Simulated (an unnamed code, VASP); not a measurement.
**Al2O3 (Corundum): VASP beside the unnamed code**

Aim: how closely do two programs agree when they are given the same cell, functional and k mesh? The cell is taken from a series of runs on this material, whose earlier steps may have relaxed, scaled, displaced or heated it; both programs get it as it stands. Other levels of theory on this material are compared in a session of their own.

Calculated with the unnamed code; plane waves, with VASP 6.6.1 beside it; PBE and r2SCAN.

## 1. The structure

It takes space group R-3c (No. 167, trigonal). The conventional cell has a = 4.884 Å, b = 4.884 Å, c = 13.333 Å, α = 90.00°, β = 90.00°, γ = 120.00°. Nearest to Al lie 6 O at 1.91 to 2.02 Å. Nearest to O lie 4 Al at 1.91 to 2.02 Å. Farther neighbours and most contacts between anions are not listed.

As a file:

```cif
data_structure
_symmetry_space_group_name_H-M 'R-3c:H'
_symmetry_Int_Tables_number 167
_cell_length_a 4.8842
_cell_length_b 4.8842
_cell_length_c 13.3333
_cell_angle_alpha 90.000
_cell_angle_beta 90.000
_cell_angle_gamma 120.000
_cell_volume 275.46
loop_
_atom_site_label
_atom_site_type_symbol
_atom_site_symmetry_multiplicity
_atom_site_Wyckoff_symbol
_atom_site_fract_x
_atom_site_fract_y
_atom_site_fract_z
_atom_site_occupancy
Al1 Al 12 c 0.66667 0.33333 0.18546 1
O1 O 18 e 0.63882 0.66667 0.41667 1
```

## 2. VASP: single point, PBE

With cell and atoms fixed, the geometry can't cause a difference; cores, projectors, grids and the points listed under the comparison can.

Lines of VASP's logs that name or quote its potential files are left out.

Input file INCAR:

```
SYSTEM = Al2O3
PREC = Accurate
ENCUT = 520
EDIFF = 1E-06
NELM = 120
ISMEAR = 0
SIGMA = 0.01
LREAL = .FALSE.
ALGO = Normal
GGA = PE
NBANDS = 34
LORBIT = 11
LWAVE = .FALSE.
LCHARG = .FALSE.
ISIF = 2
LASPH = .TRUE.
GGA_COMPAT = .FALSE.
EFERMI = MIDGAP
KPAR = 2
```

Input file POSCAR:

```
Al2O3
1.0
    2.4421021482      1.4099483326      4.4444326826
   -2.4421021482      1.4099483326      4.4444326826
    0.0000000000     -2.8198966654      4.4444326826
Al O
4 6
Direct
    0.3521241379      0.3521241379      0.3521241379
    0.1478758621      0.1478758621      0.1478758621
    0.6478758621      0.6478758621      0.6478758621
    0.8521241379      0.8521241379      0.8521241379
    0.5554877078      0.9445122922      0.2500000000
    0.2500000000      0.5554877078      0.9445122922
    0.9445122922      0.2500000000      0.5554877078
    0.4445122922      0.0554877078      0.7500000000
    0.7500000000      0.4445122922      0.0554877078
    0.0554877078      0.7500000000      0.4445122922
```

Input file KPOINTS:

```
Automatic mesh
0
Gamma
6 6 6
0 0 0
```

The projector-augmented-wave data sets are Al and O (PBE family, release 64).

On the command line:

```sh
> mpirun -np 2 vasp_std
```

Numbers of over 12 decimals in the logs are rounded to 6 here.

What it wrote:

```text
[banner, memory and clock lines left out]
running    2 mpi-ranks, on    1 nodes
 distrk:  each k-point on    1 cores,    2 groups
 distr:  one band on    1 cores,    1 groups

 POSCAR found type information on POSCAR AlO
 POSCAR found :  2 types and      10 ions
 LDA part: xc-table for (Slater+PW92), standard interpolation
 POSCAR, INCAR and KPOINTS ok, starting setup
 FFT: planning ... GRIDC
 FFT: planning ... GRID_SOFT
 FFT: planning ... GRID
 WAVECAR not read
 entering main loop
       N       E                     dE             d eps       ncg     rms          rms(c)
DAV:   1     0.233463986096E+03    0.23346E+03   -0.25189E+04  2176   0.133E+03
DAV:   2    -0.684241302444E+02   -0.30189E+03   -0.29024E+03  2812   0.285E+02
DAV:   3    -0.824347212801E+02   -0.14011E+02   -0.13952E+02  2774   0.639E+01
DAV:   4    -0.825523083117E+02   -0.11759E+00   -0.11751E+00  2688   0.671E+00
DAV:   5    -0.825538208653E+02   -0.15126E-02   -0.15122E-02  2738   0.758E-01    0.171E+01
DAV:   6    -0.746145769918E+02    0.79392E+01   -0.30399E+01  2634   0.291E+01    0.582E+00
DAV:   7    -0.746608492858E+02   -0.46272E-01   -0.77383E-01  2642   0.450E+00    0.324E+00
DAV:   8    -0.746749974978E+02   -0.14148E-01   -0.94593E-02  2584   0.239E+00    0.666E-01
DAV:   9    -0.746790420589E+02   -0.40446E-02   -0.19813E-02  2784   0.764E-01    0.307E-01
DAV:  10    -0.746798118126E+02   -0.76975E-03   -0.10220E-03  2452   0.191E-01    0.747E-02
DAV:  11    -0.746797570422E+02    0.54770E-04   -0.44343E-04  2734   0.118E-01    0.227E-02
DAV:  12    -0.746797606201E+02   -0.35779E-05   -0.28674E-05  2578   0.316E-02    0.728E-03
DAV:  13    -0.746797597232E+02    0.89685E-06   -0.60400E-06  2676   0.134E-02
   1 F= -.74679760E+02 E0= -.74679760E+02  d E =0.000000E+00
```

From OUTCAR (step 2):

```text
ion  position               nearest neighbor table
   1  0.352  0.352  0.352-  10 1.91   9 1.91   8 1.91   7 2.02   5 2.02   6 2.02   2 2.72   3 2.86
                             3 2.86   3 2.86   2 3.30   2 3.30   2 3.30
   2  0.148  0.148  0.148-   9 1.91  10 1.91   8 1.91   6 2.02   5 2.02   7 2.02   1 2.72   4 2.86
                             4 2.86   4 2.86   1 3.30   1 3.30   1 3.30
   3  0.648  0.648  0.648-   7 1.91   6 1.91   5 1.91  10 2.02   8 2.02   9 2.02   4 2.72   1 2.86
                             1 2.86   1 2.86   4 3.30   4 3.30   4 3.30
   4  0.852  0.852  0.852-   6 1.91   7 1.91   5 1.91   9 2.02   8 2.02  10 2.02   3 2.72   2 2.86
                             2 2.86   2 2.86   3 3.30   3 3.30   3 3.30
   5  0.555  0.945  0.250-   3 1.91   4 1.91   1 2.02   2 2.02
   6  0.250  0.555  0.945-   4 1.91   3 1.91   2 2.02   1 2.02
   7  0.945  0.250  0.555-   3 1.91   4 1.91   1 2.02   2 2.02
   8  0.445  0.055  0.750-   1 1.91   2 1.91   3 2.02   4 2.02
   9  0.750  0.445  0.055-   2 1.91   1 1.91   4 2.02   3 2.02
  10  0.055  0.750  0.445-   1 1.91   2 1.91   3 2.02   4 2.02

  LATTYP: Found a trigonal (rhomboedric) cell.
 ALAT       =     5.2635348458
 COS(alpha) =     0.5694707703

 Subroutine GETGRP returns: Found 12 space group operations
 (whereof  6 operations were pure point group operations)

The static configuration has the point symmetry S_6 .
 The point group associated with its full space group is D_3d.

 Found     32 irreducible k-points:

   k-points           NKPTS =     32   k-points in BZ     NKDIM =     32   number of bands    NBANDS=     34

   dimension x,y,z NGX =    40 NGY =   40 NGZ =   40
   dimension x,y,z NGXF=    80 NGYF=   80 NGZF=   80

   ENCUT  =  520.0 eV  38.22 Ry    6.18 a.u.   9.79  9.79  9.79*2*pi/ulx,y,z

   NELECT =      48.0000    total number of electrons

 k-points in reciprocal lattice and weights: Automatic mesh
   0.00000000  0.00000000  0.00000000       0.005
   0.16666667 -0.00000000 -0.00000000       0.028
   0.33333333 -0.00000000 -0.00000000       0.028
   0.50000000 -0.00000000  0.00000000       0.014
   0.16666667  0.16666667 -0.00000000       0.028
   0.33333333  0.16666667  0.00000000       0.056
   0.50000000  0.16666667  0.00000000       0.056
  -0.33333333  0.16666667  0.00000000       0.056
  -0.16666667  0.16666667  0.00000000       0.028
[...]
-0.33333333  0.50000000  0.33333333       0.028
   0.50000000  0.50000000  0.50000000       0.005

 average (electrostatic) potential at core
       1 -72.6217       2 -72.6217       3 -72.6217       4 -72.6217       5 -67.8498
       6 -67.8498       7 -67.8498       8 -67.8498       9 -67.8498      10 -67.8498

 E-fermi :   7.9238

 k-point     1 :       0.0000    0.0000    0.0000
  band No.  band energies     occupation
    ...
     20       4.8796      2.00000
     21       4.8796      2.00000
     22       5.2712      2.00000
     23       5.2712      2.00000
     24       5.2784      2.00000
     25      10.5691      0.00000
     26      13.8227      0.00000
     27      15.0728      0.00000
     28      16.1451      0.00000
     29      16.1451      0.00000
    ...

 k-point     2 :       0.1667   -0.0000   -0.0000
  band No.  band energies     occupation
    ...
     20       4.4933      2.00000
     21       4.7000      2.00000
     22       4.9879      2.00000
     23       5.2409      2.00000
     24       5.2507      2.00000
     25      11.2145      0.00000
     26      14.2953      0.00000
     27      14.7292      0.00000
     28      15.7912      0.00000
     29      15.8325      0.00000
    ...

 k-point     3 :       0.3333   -0.0000   -0.0000
  band No.  band energies     occupation
    ...
     20       4.0391      2.00000
     21       4.5430      2.00000
     22       4.8167      2.00000
     23       5.1146      2.00000
     24       5.1415      2.00000
     25      12.5328      0.00000
     26      14.3128      0.00000
     27      14.7117      0.00000
     28      14.9746      0.00000
     29      15.6103      0.00000
    ...

  Total       -5.8155245     -5.8155245     -5.5389837      0.0000000      0.0000000      0.0000000
  in kB     -101.4763573   -101.4763573    -96.6509355      0.0000000      0.0000000      0.0000000
  external PRESSURE =     -99.8678833 kB  Pullay stress =       0.0000000 kB

  energy-cutoff  :      520.00
  volume of cell :       91.82
      direct lattice vectors                 reciprocal lattice vectors
     2.442102148  1.409948333  4.444432683     0.204741640  0.118207641  0.075000198
    -2.442102148  1.409948333  4.444432683    -0.204741640  0.118207641  0.075000198
     0.000000000 -2.819896665  4.444432683     0.000000000 -0.236415282  0.075000198

 POSITION                                       TOTAL-FORCE (eV/Angst)
 -----------------------------------------------------------------------------------
      0.00000     -0.00000      4.69498         0.000000     -0.000000      0.027948
      0.00000     -0.00000      1.97167         0.000000      0.000000     -0.027948
      0.00000     -0.00000      8.63832         0.000000      0.000000     -0.027948
      0.00000     -0.00000     11.36163         0.000000     -0.000000      0.027948
     -0.95004      1.40995      7.77776         0.019892     -0.000000      0.000000
     -0.74603     -1.52773      7.77776        -0.009946      0.017227      0.000000
      1.69607      0.11778      7.77776        -0.009946     -0.017227      0.000000
      0.95004     -1.40995      5.55554        -0.019892     -0.000000      0.000000
      0.74603      1.52773      5.55554         0.009946     -0.017227      0.000000
     -1.69607     -0.11778      5.55554         0.009946      0.017227      0.000000
 -----------------------------------------------------------------------------------
    total drift:                                0.000000     -0.000000      0.000000

  FREE ENERGIE OF THE ION-ELECTRON SYSTEM (eV)
  ---------------------------------------------------
  free  energy   TOTEN  =       -74.6797597232 eV

  energy  without entropy=      -74.6797597232  energy(sigma->0) =      -74.67975972

 total charge
# of ion       s       p       d       tot
------------------------------------------
    1        0.300   0.362   0.000   0.662
    2        0.300   0.362   0.000   0.662
    3        0.300   0.362   0.000   0.662
    4        0.300   0.362   0.000   0.662
    5        1.545   3.592   0.000   5.137
    6        1.545   3.592   0.000   5.137
    7        1.545   3.592   0.000   5.137
    8        1.545   3.592   0.000   5.137
    9        1.545   3.592   0.000   5.137
   10        1.545   3.592   0.000   5.137
--------------------------------------------------
tot         10.470  23.000   0.000  33.470

[... 3 further parts left out ...]
```

The run ends at a pressure of -9.99 GPa, with forces up to 0.028 eV/Å.

## 3. The unnamed code: single point, PBE

The unnamed code runs on its default PAW (the set named soft_2) files.

The same cell, functional and mesh now go to the unnamed code.

Input file input.yaml:

```yaml
crystal:
  lattice:
    - [2.4421021482, 1.4099483326, 4.4444326826]
    - [-2.4421021482, 1.4099483326, 4.4444326826]
    - [0.0, -2.8198966654, 4.4444326826]
  atoms:
    - { symbol: Al, position: [0.3521241379, 0.3521241379, 0.3521241379] }
    - { symbol: Al, position: [0.1478758621, 0.1478758621, 0.1478758621] }
    - { symbol: Al, position: [0.6478758621, 0.6478758621, 0.6478758621] }
    - { symbol: Al, position: [0.8521241379, 0.8521241379, 0.8521241379] }
    - { symbol: O, position: [0.5554877078, 0.9445122922, 0.25] }
    - { symbol: O, position: [0.25, 0.5554877078, 0.9445122922] }
    - { symbol: O, position: [0.9445122922, 0.25, 0.5554877078] }
    - { symbol: O, position: [0.4445122922, 0.0554877078, 0.75] }
    - { symbol: O, position: [0.75, 0.4445122922, 0.0554877078] }
    - { symbol: O, position: [0.0554877078, 0.75, 0.4445122922] }
kpoints:
  mp_grid: { grid: [6, 6, 6] }
hamiltonian:
  xc: pbe
scf:
  occupations: { method: fixed }
  n_extra_bands: 7
  lower_state_search: "off"
  convergence: { dr2_threshold: 1.0e-09 }
output:
  eigenvalues: true
basis:
  ecutwfc: 650
```

On the command line:

```sh
> dft run input.yaml --threads 20 --pin off --max-ram 73728MiB --backend cpu --events-out ev --progress --plain --runs-dir out
```

What it wrote:

```text
scf.n_extra_bands = 7 over 24 filled bands (N_el = 48.0): the run solves 31 bands
Engine: dft, aarch64-unknown-linux-gnu
Pseudopotentials: kind: paw
Pseudopotential: Al, paw, valence charge 3, recommended cutoff 420 eV (normal), Al.paw
Pseudopotential: O, paw, valence charge 6, recommended cutoff 420 eV (normal), O.paw
Functional definition: PBE
  parameter kappa = 0.804
  parameter beta = 0.066725
  exchange = pbe_x(kappa = kappa, mu = beta*pi^2/3)
  correlation = pbe_c(beta = beta)
Crystal: 10 atoms, lattice volume = 91.819 Å³
Basis set: ecut = 650 eV, 3409 PW (Γ)
Bands: 31, of which v1, the nominal top of the filled ones, is band 24 counted from 1 (23 counted from 0)
Symmetry: 12 space group operations
Space group: R-3c (ITA 167), of the structure as read, at distance tolerance 4.5e-5 Å
k-points: 32 of 216
Non-local potential: Al, projectors of the file, l = 0: 2, l = 1: 2, l = 2: 1
Non-local potential: O, projectors of the file, l = 0: 2, l = 1: 2, l = 2: 1
PAW form: soft (Blöchl's): semilocal exchange-correlation on the pseudo side does not see the compensation charge
PAW one-centre angular grid: Al, 110 points (default); XC on 64 Gauss nodes
PAW one-centre angular grid: O, 110 points (default); XC on 64 Gauss nodes
Initial density: superposition of atomic densities (neutral atoms: chi_scale 0, normalization atom), corrected by the library's trained network
Initial wavefunctions: pseudopotential atomic-orbital guess
Functional: x = pbe(κ = 0.804, μ = 0.219515), c = pbe(β = 0.066725)
SCF iter   1: F=—  HF=-5569.508076 eV  |F-HF|=—  |Δ(HF+E_count)|=         —  Δρ=1.75e-3  dr2=1.40e-3  ethr=1.77e-3  ⟨swp⟩=5.7  Hψ=4021  notcnv=0  defer=152
preconditioner: auto → Resta (q_TF=auto, 2.449 Å⁻¹)  ε∞=3.8  [insulator: Δε(μ)=5.291 eV  Ē_g=15.918 eV  n_scr=20 (ndim 8)  ℏωp=26.8 eV  f_vac=0.000  ε∞_Penn≈3.8]
SCF iter   2: F=—  HF=-5569.510325 eV  |F-HF|=—  |Δ(HF+E_count)|=   2.25e-3  Δρ=9.74e-4  dr2=4.03e-4  ethr=2.92e-6  ⟨swp⟩=2.4  Hψ=2082  notcnv=0  defer=160
SCF iter   3: F=—  HF=-5569.510875 eV  |F-HF|=—  |Δ(HF+E_count)|=   5.50e-4  Δρ=1.18e-4  dr2=7.92e-6  ethr=8.39e-7  ⟨swp⟩=2.0  Hψ=1573  notcnv=0  defer=160
SCF iter   4: F=—  HF=-5569.510880 eV  |F-HF|=—  |Δ(HF+E_count)|=   5.22e-6  Δρ=4.07e-5  dr2=7.55e-7  ethr=1.65e-8  ⟨swp⟩=2.5  Hψ=1711  notcnv=0  defer=145
SCF iter   5: F=—  HF=-5569.510897 eV  |F-HF|=—  |Δ(HF+E_count)|=   1.74e-5  Δρ=1.04e-5  dr2=5.92e-8  ethr=1.57e-9  ⟨swp⟩=2.0  Hψ=1636  notcnv=0  defer=127
SCF iter   6: F=—  HF=-5569.510897 eV  |F-HF|=—  |Δ(HF+E_count)|=   1.34e-8  Δρ=3.16e-6  dr2=5.62e-9  ethr=1.23e-10  ⟨swp⟩=2.1  Hψ=1587  notcnv=0  defer=127
SCF iter   7: F=-5569.510897 eV  HF=-5569.510897 eV  |F-HF|=6.37e-11  |Δ(HF+E_count)|=  6.37e-10  Δρ=4.49e-7  dr2=1.27e-10  ethr=2.08e-12  ⟨swp⟩=12.7  Hψ=4372  notcnv=0
SCF 1 converged in 7 iterations: F = -5569.510897 eV  dr2 = 1.27e-10
  greatest PAW one-centre occupation: 0.857 electrons in one spin orbital (limit 2), on the O atom at site 8 (counted from 0), in its partial waves of l = 0
SCF converged after 7 iterations
Free energy (F): -5569.510897 eV
Harris-Foulkes:  -5569.510897 eV  (|F-HF|=6.37e-11)
Internal energy: -5569.510897 eV  (E = F + TS)
E sigma→0 (E₀):  -5569.510897 eV
Fermi energy:    6.767119 eV
--- Per-component energies (eV) ---
  E_band       = 31.757204
  E_kinetic    = 1167.913298
  E_local      = -2054.045882  (includes V_loc(G=0)·N_el)
  E_nonlocal   = 322.386898
  E_hartree    = 759.071791
  E_xc         = -609.529590
  E_vxc        = -691.770558  (∫ρ·V_xc dr)
  E_paw        = -2819.405525  (= ΣΔE_a)
  E_vpaw       = -230.872670  (= ΣTr[D̂ρ^β])
  E_aug_tail   = 0.002778  (compensation charges beyond the density's cutoff)
  E_ewald      = -2335.904665
  E_smearing   = -0.000000  (= −TS)
  E_closure    = 0.000000  (closes the sum)
  Σ components = -5569.510897   (vs F -5569.510897, Δ=0.00e0)
--- Band table (eV; the first three rows and the last of 32) ---
  k-point 0: bands = [... 20 lower, 6.3657, 6.7595, 6.7595, 6.7671, 12.0637, 15.3308, 16.5884, 17.6523, ... 3 higher]
  k-point 1: bands = [... 20 lower, 6.1871, 6.4749, 6.7285, 6.7383, 12.7083, 15.8010, 16.2430, 17.2940, ... 3 higher]
  k-point 2: bands = [... 20 lower, 6.0309, 6.3038, 6.6017, 6.6285, 14.0262, 15.8243, 16.2174, 16.4705, ... 3 higher]
  k-point 31: bands = [... 20 lower, 6.4642, 6.4642, 6.4642, 6.4642, 14.6300, 14.6300, 17.2556, 17.2556, ... 3 higher]
```

It took 0.78 s on 20 threads of Arm Neoverse V2, shared host; peak memory 1 GiB.

The column dr2 measures how far the density is from self-consistency, as an energy; F and HF (Harris–Foulkes) agree once it is small.

## 4. Comparison

Known differences besides the potentials themselves: fixed occupations in the unnamed code, narrow Gaussian smearing in VASP; the cutoff is 650 eV in the unnamed code and 520 eV in VASP. Total energies have different zeros and are not compared.

Compared:

```tsv
quantity	unnamed code	VASP	difference
gap on the k mesh (eV)	5.297	5.291	+0.006
```

A gap on the mesh is an upper bound, since the band edges may lie between its points.

[end of part 1 of 2]

[Lines on the potential files, build, host, timing and source positions are cut from VASP's logs without a mark.]

[Logs are printed without paths, hosts, clocks, repeated set-up lines and the standing remarks that a program may print on its own settings, such as how far it seeks lower states.]

[Hosts, paths, dates, database ids (printed as entryN), source tags and the programs' standing remarks are cut or masked in the printed files.]

[VASP runs that did not converge can be left out without a line of their own.]
